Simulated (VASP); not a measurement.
Wanted: the native input for a VASP 6.6.1 run.

| Item | Value |
| --- | --- |
| Task | single point |
| Functional | PBEsol |
| Potentials or basis | VASP PAW PBE potentials, release 64 (Mg, Mn_pv, Ge_d) |
| Cutoff | 520 eV |
| k mesh | 10 × 10 × 6 |
| Occupations | gaussian, width 0.1 eV |
| Spin | collinear spin, ferromagnetic start |
| Starting moments | [0.0, 0.0, 2.2, 2.2, 0.0, 0.0] μB |
| Dipole correction | no |
| Further INCAR settings | ALGO = Fast; EDIFF = 1e-06; NBANDS = 42 |

The structure of MgMnGe lies in POSCAR:

```
MgMnGe
1.0
    3.9700000000      0.0000000000      0.0000000000
    0.0000000000      3.9700000000      0.0000000000
    0.0000000000      0.0000000000      6.5520000000
Mg Mn Ge
2 2 2
Direct
    0.5000000000      0.0000000000      0.1719534410
    0.0000000000      0.5000000000      0.8280465590
    0.0000000000      0.0000000000      0.5000000000
    0.5000000000      0.5000000000      0.5000000000
    0.5000000000      0.0000000000      0.7299280083
    0.0000000000      0.5000000000      0.2700719917
```

One way to write it, as run:

INCAR

```
PREC = Accurate ; ENCUT = 520
EDIFF = 1E-6 ; ISMEAR = 0
SIGMA = 0.1 ; LREAL = F
LASPH = T ; NELM = 150
ALGO = Fast ; ISIF = 2
LWAVE = F ; LCHARG = F
ISPIN = 2 ; MAGMOM = 0 0 2.2 2.2 0 0
LORBIT = 11 ; LMAXMIX = 4
GGA = PS ; NBANDS = 42
```

KPOINTS

```
Automatic mesh
0
Gamma
  10 10 6
```

Potentials or basis: VASP PAW PBE potentials, release 64 (Mg, Mn_pv, Ge_d).

Launch:

```sh
$ cat potpaw_PBE.64/Mg/POTCAR potpaw_PBE.64/Mn_pv/POTCAR potpaw_PBE.64/Ge_d/POTCAR > POTCAR
$ mpirun -np 1 vasp_std > vasp.out
```

Results of the run:

```
Pressure                                              : -6.7 GPa
Largest force                                         : 0.023 eV/Å
Net moment                                            : 4.20 μB per cell
Site moments                                          : Mg -0.01; Mn +2.21; Ge -0.10 μB
Valence electrons inside the program's atomic spheres : Mg 0.33; Mn 11.71; Ge 12.46
```

Caveat: the cell stands under tension; the PAW data sets were made with another functional, which shifts forces and pressure a little.

It took 19 min on 1 thread of Oxide Virtual Turin-like Processor, with other jobs on the host, peak memory 0.59 GiB.
